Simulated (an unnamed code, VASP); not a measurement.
# Cross-check of ZrO2 (Cubic zirconia) between VASP and the unnamed code, part 2 of 2

Aim: how closely do two programs agree when they are given the same cell, functional and k mesh? Of the first pair: The structure shown is the end of the unnamed-code relaxation below.

VASP 6.6.1 and the unnamed code.

So far. Step 3 (VASP: single point, LDA, cell relaxed in part, pair 1): The run ends at a pressure of 1.37 GPa, with forces up to 0.0031 eV/Å.

**6. VASP: single point, LDA, start cell, pair 2**

Level of this step: LDA; plane waves and PAW (O, Zr_sv) (VASP).

The same cell, functional (in two slightly different forms) and mesh now go to VASP, with its own data sets.

File INCAR:

```
SYSTEM = ZrO2
PREC = Accurate
ENCUT = 520
EDIFF = 1E-06
NELM = 120
ISMEAR = 0
SIGMA = 0.01
LREAL = .FALSE.
ALGO = Normal
GGA = CA
NBANDS = 18
LASPH = .TRUE.
LORBIT = 11
LWAVE = .FALSE.
LCHARG = .FALSE.
ISIF = 2
GGA_COMPAT = .FALSE.
EFERMI = MIDGAP
KPAR = 2
```

File POSCAR:

```
ZrO2
1.0
   -0.0538770000      2.4917170000      2.5173950000
    2.4917170000     -0.0538770000      2.5173950000
    2.4378400000      2.4378400000      0.0000000000
O Zr
2 1
Direct
    0.2526949485      0.2526949485      0.2473050515
    0.7473050515      0.7473050515      0.7526949485
    0.0000000000      0.0000000000      0.0000000000
```

File KPOINTS:

```
Automatic mesh
0
Gamma
8 8 8
0 0 0
```

The projector-augmented-wave data sets are O and Zr_sv (LDA family, release 64).

The run is started by

```sh
$ mpirun -np 2 vasp_std
```

Numbers of over 12 decimals in the logs are rounded to 6 here.

The log of the run:

```text
[... set-up lines as in an earlier step ...]
 entering main loop
       N       E                     dE             d eps       ncg     rms          rms(c)
DAV:   1     0.184574078717E+03    0.18457E+03   -0.14544E+04  3420   0.138E+03
DAV:   2    -0.284740889167E+02   -0.21305E+03   -0.20670E+03  4216   0.362E+02
DAV:   3    -0.371652244666E+02   -0.86911E+01   -0.86521E+01  4576   0.707E+01
DAV:   4    -0.374258064955E+02   -0.26058E+00   -0.26038E+00  4696   0.958E+00
[...]
DAV:  11    -0.313379061216E+02    0.81682E-04   -0.85308E-04  3452   0.291E-01    0.695E-02
DAV:  12    -0.313378848976E+02    0.21224E-04   -0.92866E-05  3724   0.858E-02    0.106E-02
DAV:  13    -0.313378847957E+02    0.10192E-06   -0.23513E-06  3966   0.146E-02
   1 F= -.31337885E+02 E0= -.31337885E+02  d E =0.000000E+00
```

OUTCAR, selected parts (step 6):

```text
  Total        1.4031447      1.4031447      0.4503785      0.7535627      0.0000000      0.0000000
  in kB       71.9510858     71.9510858     23.0947123     38.6415268      0.0000000      0.0000000
  external PRESSURE =      55.6656280 kB  Pullay stress =       0.0000000 kB

 POSITION                                       TOTAL-FORCE (eV/Angst)
 -----------------------------------------------------------------------------------
      1.21892      1.21892      1.27227        -0.000000     -0.000000      0.110872
      3.65676      3.65676      3.76252         0.000000      0.000000     -0.110872
      0.00000      0.00000      0.00000         0.000000      0.000000      0.000000
 -----------------------------------------------------------------------------------
    total drift:                               -0.000000     -0.000000     -0.000000

  FREE ENERGIE OF THE ION-ELECTRON SYSTEM (eV)
  ---------------------------------------------------
  free  energy   TOTEN  =       -31.3378847957 eV

  energy  without entropy=      -31.3378847957  energy(sigma->0) =      -31.33788480

[... 1 part as in an earlier step ...]

[... 2 further parts left out ...]
[key lines of the parts left out:]
E-fermi :   9.2382
```

The run ends at a pressure of 5.57 GPa, with forces up to 0.11 eV/Å.

**7. Differences**

What differs besides the data sets and the points named for the pairs above, as far as they apply: the cutoff is 420 eV in the unnamed code and 520 eV in VASP. Total energies have different zeros and are not compared.

Forces (eV/Å; atoms numbered as in POSCAR):

```csv
atom,"unnamed code x, y, z","VASP x, y, z"
O1,"0.000, 0.000, 0.101","0.000, 0.000, 0.111"
O2,"0.000, 0.000, -0.101","0.000, 0.000, -0.111"
Zr3,"0.000, 0.000, 0.000","0.000, 0.000, 0.000"
```

The forces differ by 4.8 meV/Å r.m.s., which is 9.2 % of the r.m.s. force of 0.052 eV/Å (both taken over all components).

**8. The unnamed code: relaxation, LDA**

The two programs are compared at the cell with which this relaxation starts, whose forces are those of its first step. The cell compared in this pair holds 31.15 Å³, against 31.24 Å³ for the pair before.

The structure compared here is the start of the unnamed-code relaxation; VASP solves that cell, so the two are compared at the walk's first step.

File input.yaml:

```yaml
crystal:
  lattice:
    - [-0.0746980276, 2.4874054241, 2.5198211604]
    - [2.4874054241, -0.0746980276, 2.5198211604]
    - [2.4127073965, 2.4127073965, 0.0]
  atoms:
    - { symbol: O, position: [0.2540968854, 0.2540968854, 0.2459031146] }
    - { symbol: O, position: [0.7459031146, 0.7459031146, 0.7540968854] }
    - { symbol: Zr, position: [0.0, 0.0, 0.0] }
  conventional_axes: [[0, 0, 1], [1, -1, 0], [1, 1, -1]]
kpoints:
  mp_grid: { grid: [8, 8, 8] }
hamiltonian:
  xc: lda
  pseudopotentials: { kind: paw, paw: { folder: soft_1 }, xc_functional: pbe }
scf:
  occupations: { method: fixed }
output:
  forces: true
  stress: true
  eigenvalues: true
relax:
  adjacent_minimum: "off"
  f_tol: 0.001
  max_steps: 60
  cell: { stress_tol: 0.01, fix: [a, angles] }
```

The run is started by

```sh
$ dft run input.yaml --threads 4 --pin off --max-ram 10240MiB --backend cpu --events-out ev --progress --plain --runs-dir out
```

The log of the run:

```text
[...]
Crystal: 3 atoms, lattice volume = 31.153 Å³
Basis set: ecut = 420 eV, 591 PW (Γ)
Bands: 16, of which v1, the nominal top of the filled ones, is band 12 counted from 1 (11 counted from 0)
Symmetry: 8 space group operations
[...]
k-points: 95 of 512
[...]
--- Relaxed structure (5 steps of the walk, 5 accepted, 2 SCFs on fresh bases) ---
[...]
cell:  # Å, volume = 31.3870 Å³
    - [-0.082939, 2.495646, 2.522510]
    - [2.495646, -0.082939, 2.522510]
    - [2.4127073965, 2.4127073965, 0.0]
  atoms:
    - { symbol: O, position: [0.255523, 0.255523, 0.244477] }
    - { symbol: O, position: [0.744477, 0.744477, 0.755523] }
    - { symbol: Zr, position: [0, 0, 0] }
[key lines of the parts left out:]
SCF converged after 5 iterations
Free energy (F): -5193.538882 eV
Fermi energy:    12.578142 eV
P = ⅓ Tr σ = 3.4486 GPa (34.486 kbar)
```

Wall time 19 s (4 threads of Intel Xeon at 2.50GHz (Skylake/Cascade Lake), shared host); peak memory 0.38 GiB.

**9. VASP: single point, LDA, start cell, pair 3**

The same cell, functional (in two slightly different forms) and mesh now go to VASP, with its own data sets.

INCAR is that of step 6.

File POSCAR:

```
ZrO2
1.0
   -0.0746980000      2.4874050000      2.5198210000
    2.4874050000     -0.0746980000      2.5198210000
    2.4127070000      2.4127070000      0.0000000000
O Zr
2 1
Direct
    0.2540968188      0.2540968188      0.2459033885
    0.7459031812      0.7459031812      0.7540970260
    0.0000000000      0.0000000000      0.0000000000
```

KPOINTS is that of step 6.

The run is started by

```sh
$ mpirun -np 2 vasp_std
```

The log of the run:

```text
[... set-up lines as in an earlier step ...]
 entering main loop
       N       E                     dE             d eps       ncg     rms          rms(c)
DAV:   1     0.185103516335E+03    0.18510E+03   -0.14537E+04  3420   0.138E+03
DAV:   2    -0.286590673747E+02   -0.21376E+03   -0.20798E+03  4184   0.364E+02
DAV:   3    -0.371498774436E+02   -0.84908E+01   -0.84576E+01  4630   0.703E+01
DAV:   4    -0.373955728399E+02   -0.24570E+00   -0.24554E+00  4726   0.946E+00
[...]
DAV:  11    -0.313187463258E+02    0.87510E-04   -0.81672E-04  3476   0.286E-01    0.592E-02
DAV:  12    -0.313187297574E+02    0.16568E-04   -0.82141E-05  3742   0.798E-02    0.129E-02
DAV:  13    -0.313187295630E+02    0.19439E-06   -0.21819E-06  3822   0.141E-02
   1 F= -.31318730E+02 E0= -.31318730E+02  d E =0.000000E+00
```

Hardware: 2 MPI ranks of Intel Xeon Platinum 8488C (Sapphire Rapids), shared host.

From OUTCAR (step 9):

```text
  Total        1.6816437      1.6816437      0.4684274      1.0369530      0.0000000      0.0000000
  in kB       86.4855803     86.4855803     24.0908417     53.3296563      0.0000000      0.0000000
  external PRESSURE =      65.6873341 kB  Pullay stress =       0.0000000 kB

 POSITION                                       TOTAL-FORCE (eV/Angst)
 -----------------------------------------------------------------------------------
      1.20635      1.20635      1.28056        -0.000000     -0.000000      0.122980
      3.61906      3.61906      3.75908         0.000000      0.000000     -0.122980
      0.00000      0.00000      0.00000         0.000000      0.000000      0.000000
 -----------------------------------------------------------------------------------
    total drift:                               -0.001123     -0.001123      0.000000

  FREE ENERGIE OF THE ION-ELECTRON SYSTEM (eV)
  ---------------------------------------------------
  free  energy   TOTEN  =       -31.3187295630 eV

  energy  without entropy=      -31.3187295630  energy(sigma->0) =      -31.31872956

[... 1 part as in an earlier step ...]

[... 2 further parts left out ...]
[key lines of the parts left out:]
E-fermi :   9.2657
```

The run ends at a pressure of 6.57 GPa, with forces up to 0.12 eV/Å.

**10. Comparison**

Forces (eV/Å; atoms numbered as in POSCAR):

```csv
atom,"unnamed code x, y, z","VASP x, y, z"
O1,"0.000, 0.000, 0.109","0.000, 0.000, 0.123"
O2,"0.000, 0.000, -0.109","0.000, 0.000, -0.123"
Zr3,"0.000, 0.000, 0.000","0.000, 0.000, 0.000"
```

The forces differ by 6.5 meV/Å r.m.s., which is 11.3 % of the r.m.s. force of 0.058 eV/Å (both taken over all components).

**11. Results**

```json
{
  "difference in gap on the k mesh (single point, LDA, cell relaxed in part, pair 1)": "0.020 eV",
  "difference in pressure (single point, LDA, cell relaxed in part, pair 1)": "-0.57 GPa",
  "r.m.s. force difference (single point, LDA, start cell, pair 2)": "4.8 meV/Å",
  "r.m.s. force difference (single point, LDA, start cell, pair 3)": "6.5 meV/Å"
}
```

In words: The difference in pressure is -0.57 GPa (single point, LDA, cell relaxed in part, pair 1), within the 1 GPa picked in this series as the mark of a large difference. 13 further pairs of this series are not shown here. Such differences can come from data sets, numerical settings and the points named under the comparisons, not from the functional's error against experiment.

[Lines on the potential files, build, host, timing and source positions are cut from VASP's logs without a mark.]

[Logs are printed without paths, hosts, clocks, repeated set-up lines and the standing remarks that a program may print on its own settings, such as how far it seeks lower states.]

[Hosts, paths, dates, database ids (printed as entryN), source tags and the programs' standing remarks are cut or masked in the printed files.]

[VASP runs that did not converge can be left out without a line of their own.]
